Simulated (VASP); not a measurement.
# TiRe (P4/mmm) in VASP: further runs, part 2 of 2

VASP 6.6.1.

## 3. Single point, r2SCAN (strain +0.000 along x and y, +0.040 along z)

Contents of POSCAR:

```
TiRe
1.0
    3.1180000000      0.0000000000      0.0000000000
    0.0000000000      3.1180000000      0.0000000000
    0.0000000000      0.0000000000      3.2427200000
Ti Re
1 1
Direct
    0.5000000000      0.5000000000      0.5000000000
    0.0000000000      0.0000000000      0.0000000000
```

Contents of INCAR.step1:

```
SYSTEM = TiRe
PREC     = Accurate       ! precision mode
ENCUT    = 520            ! plane-wave cutoff, eV
ISMEAR   = 0              ! smearing method
SIGMA    = 0.15           ! smearing width, eV
LREAL    = .FALSE.        ! projectors in reciprocal space
LASPH    = .TRUE.         ! aspherical terms in the spheres
NELM     = 80             ! most SCF steps
NBANDS   = 16             ! bands
GGA      = PE             ! functional
ALGO     = Normal         ! electronic algorithm
EDIFF    = 1E-4           ! SCF threshold, eV
LWAVE    = .TRUE.         ! write WAVECAR
LCHARG   = .FALSE.        ! write CHGCAR
```

Contents of INCAR.step2:

```
SYSTEM = TiRe
PREC     = Accurate       ! precision mode
ENCUT    = 520            ! plane-wave cutoff, eV
EDIFF    = 1E-6           ! SCF threshold, eV
ISMEAR   = 0              ! smearing method
SIGMA    = 0.15           ! smearing width, eV
LREAL    = .FALSE.        ! projectors in reciprocal space
LASPH    = .TRUE.         ! aspherical terms in the spheres
NELM     = 80             ! most SCF steps
ALGO     = Normal         ! electronic algorithm
ISIF     = 2              ! what is computed and relaxed
LWAVE    = .FALSE.        ! write WAVECAR
LCHARG   = .FALSE.        ! write CHGCAR
METAGGA  = R2SCAN         ! meta-GGA
LMIXTAU  = .TRUE.       
NBANDS   = 16             ! bands
ISTART   = 1
```

Contents of KPOINTS:

```
Automatic mesh
0
G
  16 16 16
  0 0 0
```

Potentials or basis: VASP PAW PBE potentials, release 64 (Ti_sv, Re).

Started as:

```console
cat potpaw_PBE.64/Ti_sv/POTCAR potpaw_PBE.64/Re/POTCAR > POTCAR
cp INCAR.step1 INCAR
mpirun -np 1 vasp_std > vasp.out
cp INCAR.step2 INCAR
mpirun -np 1 vasp_std > vasp.out
```

OUTCAR:

```text
SYSTEM = TiRe
   PREC = Accurate
   ENCUT = 520
   EDIFF = 1E-6
   ISMEAR = 0
   LREAL = .FALSE.
   LASPH = .TRUE.
   NELM = 80
   ISIF = 2
   METAGGA = R2SCAN
   ISTART = 1

 ion  position               nearest neighbor table
   1  0.500  0.500  0.500-   2 2.74   2 2.74   2 2.74   2 2.74   2 2.74   2 2.74   2 2.74   2 2.74

   2  0.000  0.000  0.000-   1 2.74   1 2.74   1 2.74   1 2.74   1 2.74   1 2.74   1 2.74   1 2.74

  LATTYP: Found a simple tetragonal cell.
 ALAT       =     3.1180000000
 C/A-ratio  =     1.0400000000

  Lattice vectors:
[... 646 lines left out ...]

  FORCE on cell =-STRESS in cart. coord.  units (eV):
  Direction    XX          YY          ZZ          XY          YZ          ZX
  --------------------------------------------------------------------------------------
  -------------------------------------------------------------------------------------
  Total       -1.7451640     -1.7451640     -2.9722406      0.0000000      0.0000000      0.0000000
  in kB      -88.6921465    -88.6921465   -151.0542218      0.0000000      0.0000000      0.0000000
  external PRESSURE =    -109.4795049 kB  Pullay stress =       0.0000000 kB

 VOLUME and BASIS-vectors are now :
 -----------------------------------------------------------------------------
  energy-cutoff  :      520.00
  volume of cell :       31.53
      direct lattice vectors                 reciprocal lattice vectors
     3.118000000  0.000000000  0.000000000     0.320718409  0.000000000  0.000000000
     0.000000000  3.118000000  0.000000000     0.000000000  0.320718409  0.000000000
     0.000000000  0.000000000  3.242720000     0.000000000  0.000000000  0.308383086

 POSITION                                       TOTAL-FORCE (eV/Angst)
 -----------------------------------------------------------------------------------
      1.55900      1.55900      1.62136         0.000000      0.000000      0.000000
      0.00000      0.00000      0.00000         0.000000      0.000000      0.000000
 -----------------------------------------------------------------------------------
    total drift:                                0.000000      0.000000     -0.000000

  FREE ENERGIE OF THE ION-ELECTRON SYSTEM (eV)
  ---------------------------------------------------
  free  energy   TOTEN  =       -66.2345799537 eV

  energy  without entropy=      -66.2159691263  energy(sigma->0) =      -66.22527454
```

It took 5.9 min on 1 thread of AMD EPYC 9R45 (Zen 5), shared host; peak memory 0.3 GiB.

Results:

* Free energy: -66.2346 eV
* Pressure: -10.9 GPa
* Band gap on the k mesh: zero (an odd number of electrons rules out a gap without spin polarisation)

Stress tensor (GPa, compression positive):
```
 -8.87   0.00   0.00
  0.00  -8.87   0.00
  0.00   0.00 -15.11
```

Caveat: the cell differs from its parent crystal (strain +0.000 along x and y, +0.040 along z); the stress differs along the axes, from -15 to -9 GPa; the PAW data sets were made with another functional, which shifts forces and pressure a little; spin-orbit coupling is left out, which moves the levels of the heavy elements.

## 4. Single point, r2SCAN (strain +0.000 along x and y, -0.080 along z)

POSCAR: that of step 3 with these lines changed.

```diff
@@ -4,3 +4,3 @@
     0.0000000000      3.1180000000      0.0000000000
-    0.0000000000      0.0000000000      3.2427200000
+    0.0000000000      0.0000000000      2.8685600000
 Ti Re
```

Contents of INCAR.step1:

```
SYSTEM = TiRe
  PREC = Accurate
  ENCUT = 520
  ISMEAR = 0
  SIGMA = 0.15
  LREAL = .False.
  LASPH = .True.
  NELM = 100
  NBANDS = 16
  GGA = PE
  ALGO = Normal
  EDIFF = 1E-4
  LWAVE = .True.
  LCHARG = .False.
```

Contents of INCAR.step2:

```
SYSTEM = TiRe
  PREC = Accurate
  ENCUT = 520
  EDIFF = 1E-6
  ISMEAR = 0
  SIGMA = 0.15
  LREAL = .False.
  LASPH = .True.
  NELM = 100
  ALGO = Normal
  ISIF = 2
  LWAVE = .False.
  LCHARG = .False.
  METAGGA = R2SCAN
  LMIXTAU = .True.
  NBANDS = 16
  ISTART = 1
```

Contents of KPOINTS:

```
regular mesh
0
Gamma
  16 16 16
  0 0 0
```

Started as:

```console
cat potpaw_PBE.64/Ti_sv/POTCAR potpaw_PBE.64/Re/POTCAR > POTCAR
cp INCAR.step1 INCAR
mpirun -np 1 vasp_std > vasp.out
cp INCAR.step2 INCAR
mpirun -np 1 vasp_std > vasp.out
```

Wall time 5.8 min (1 thread of Intel Xeon Platinum 8488C (Sapphire Rapids), shared host); peak memory 0.31 GiB.

The run converged. Its results:

| Property | Result |
| --- | --- |
| Free energy | -66.0782 eV |
| Pressure | 21.8 GPa |
| Band gap on the k mesh | zero (an odd number of electrons rules out a gap without spin polarisation) |

Stress tensor (GPa, compression positive):
```
14.66  0.00  0.00
 0.00 14.66  0.00
 0.00  0.00 35.94
```

Levels at points of the mesh, in eV from the Fermi level:
| k point | band 6 | band 7 | band 8 | band 9 | band 10 | band 11 | band 12 | band 13 | band 14 | band 15 |
| --- | --- | --- | --- | --- | --- | --- | --- | --- | --- | --- |
| (0.00, 0.00, 0.00) | -5.04 | -4.87 | -0.82 | 0.29 | 0.29 | 2.67 | 3.93 | 5.31 | 5.31 | 5.56 |
| (0.50, 0.00, 0.00) | -3.06 | -3.01 | -0.65 | -0.32 | 0.30 | 1.38 | 1.85 | 2.11 | 3.18 | 3.54 |
| (0.50, 0.50, 0.00) | -4.83 | -1.60 | -1.60 | 1.30 | 1.30 | 1.91 | 2.81 | 2.98 | 4.01 | 5.95 |
| (0.00, 0.00, 0.50) | -2.56 | -2.47 | -0.94 | -0.94 | -0.03 | 1.19 | 1.19 | 1.23 | 2.77 | 5.69 |
| (0.50, 0.00, 0.50) | -5.12 | -2.88 | -2.72 | 2.09 | 2.11 | 2.76 | 3.65 | 4.33 | 4.70 | 6.02 |
| (0.50, 0.50, 0.50) | -3.25 | -2.63 | -1.03 | -1.03 | -0.52 | 3.26 | 3.89 | 4.18 | 4.54 | 9.67 |

Caveat: the cell differs from its parent crystal (strain +0.000 along x and y, -0.080 along z); the stress differs along the axes, from 15 to 36 GPa; the PAW data sets were made with another functional, which shifts forces and pressure a little; spin-orbit coupling is left out, which moves the levels of the heavy elements.

## 5. Single point, r2SCAN (strain -0.040 along x and y, +0.000 along z)

Contents of POSCAR:

```
TiRe
1.0
    2.9932800000      0.0000000000      0.0000000000
    0.0000000000      2.9932800000      0.0000000000
    0.0000000000      0.0000000000      3.1180000000
Ti Re
1 1
Direct
    0.5000000000      0.5000000000      0.5000000000
    0.0000000000      0.0000000000      0.0000000000
```

Contents of INCAR.step1:

```
ALGO     = Normal         # electronic algorithm
EDIFF    = 1E-4           # SCF threshold, eV
ENCUT    = 520            # plane-wave cutoff, eV
GGA      = PE             # functional
ISMEAR   = 0              # smearing method
LASPH    = T              # aspherical terms in the spheres
LCHARG   = F              # write CHGCAR
LREAL    = F              # projectors in reciprocal space
LWAVE    = T              # write WAVECAR
NBANDS   = 16             # bands
NELM     = 60             # most SCF steps
PREC     = Accurate       # precision mode
SIGMA    = 0.15           # smearing width, eV
```

Contents of INCAR.step2:

```
ALGO     = Normal         # electronic algorithm
EDIFF    = 1E-7           # SCF threshold, eV
ENCUT    = 520            # plane-wave cutoff, eV
ISIF     = 2              # what is computed and relaxed
ISMEAR   = 0              # smearing method
ISTART   = 1            
LASPH    = T              # aspherical terms in the spheres
LCHARG   = T              # write CHGCAR
LELF     = T              # ELF
LMIXTAU  = T            
LREAL    = F              # projectors in reciprocal space
LVHAR    = T            
LWAVE    = F              # write WAVECAR
METAGGA  = R2SCAN         # meta-GGA
NBANDS   = 16             # bands
NELM     = 60             # most SCF steps
PREC     = Accurate       # precision mode
SIGMA    = 0.15           # smearing width, eV
```

Contents of KPOINTS:

```
k-points
0
Gamma
  16 16 16
```

Started as:

```console
cat potpaw_PBE.64/Ti_sv/POTCAR potpaw_PBE.64/Re/POTCAR > POTCAR
cp INCAR.step1 INCAR
mpirun -np 1 vasp_std > vasp.out
cp INCAR.step2 INCAR
mpirun -np 1 vasp_std > vasp.out
```

It took 6.4 min on 1 thread of Intel Xeon Platinum 8488C (Sapphire Rapids), shared host; peak memory 0.31 GiB.

The run converged. Its results:

```yaml
Free_energy: -66.1639 eV
Pressure: 20.0 GPa
Band_gap_on_the_k_mesh: zero (an odd number of electrons rules out a gap without spin polarisation)
```

Stress tensor (GPa, compression positive):
```
23.17  0.00  0.00
 0.00 23.17  0.00
 0.00  0.00 13.68
```

Levels at points of the mesh, in eV from the Fermi level:
| k point | band 8 | band 9 | band 10 | band 11 | band 12 | band 13 |
| --- | --- | --- | --- | --- | --- | --- |
| (0.00, 0.00, 0.00) | -0.21 | -0.21 | 0.29 | 3.15 | 3.73 | 5.38 |
| (0.50, 0.00, 0.00) | -0.67 | -0.24 | -0.09 | 1.39 | 1.59 | 1.74 |
| (0.50, 0.50, 0.00) | -2.71 | 2.13 | 2.13 | 3.42 | 3.81 | 4.01 |
| (0.00, 0.00, 0.50) | -0.21 | -0.11 | -0.11 | 1.82 | 1.82 | 1.86 |
| (0.50, 0.00, 0.50) | -2.12 | 1.75 | 1.77 | 2.57 | 3.42 | 3.62 |
| (0.50, 0.50, 0.50) | -0.92 | -0.69 | -0.69 | 3.50 | 3.93 | 4.35 |

Caveat: the cell differs from its parent crystal (strain -0.040 along x and y, +0.000 along z); the stress differs along the axes, from 14 to 23 GPa; the PAW data sets were made with another functional, which shifts forces and pressure a little; spin-orbit coupling is left out, which moves the levels of the heavy elements.

## 6. Summary

| cell | gap on the mesh (eV) | pressure (GPa) |
| --- | --- | --- |
| a = 3.118, b = 3.118, c = 2.993 Å, 2 atoms | none | 8.0 |
| a = 3.118, b = 3.118, c = 3.243 Å, 2 atoms | none | -10.9 |
| a = 3.118, b = 3.118, c = 2.869 Å, 2 atoms | none | 21.8 |
| a = 2.993, b = 2.993, c = 3.118 Å, 2 atoms | none | 20.0 |

Alike in all rows: task single point; level r2SCAN; potentials or basis VASP PAW PBE potentials, release 64 (Ti_sv, Re); no spin polarisation; k mesh 16 × 16 × 16; cutoff (eV) 520; smearing gaussian 0.15 eV.

Caveats: the PAW data sets were made with another functional, which shifts forces and pressure a little; spin-orbit coupling is left out, which moves the levels of the heavy elements; the stress differs along the axes, from 5 to 14 GPa (at least some runs); the stress differs along the axes, from -15 to -9 GPa (at least some runs); the stress differs along the axes, from 15 to 36 GPa (at least some runs); the stress differs along the axes, from 14 to 23 GPa (at least some runs).

Absolute energies hang on the potentials; compare differences alone.
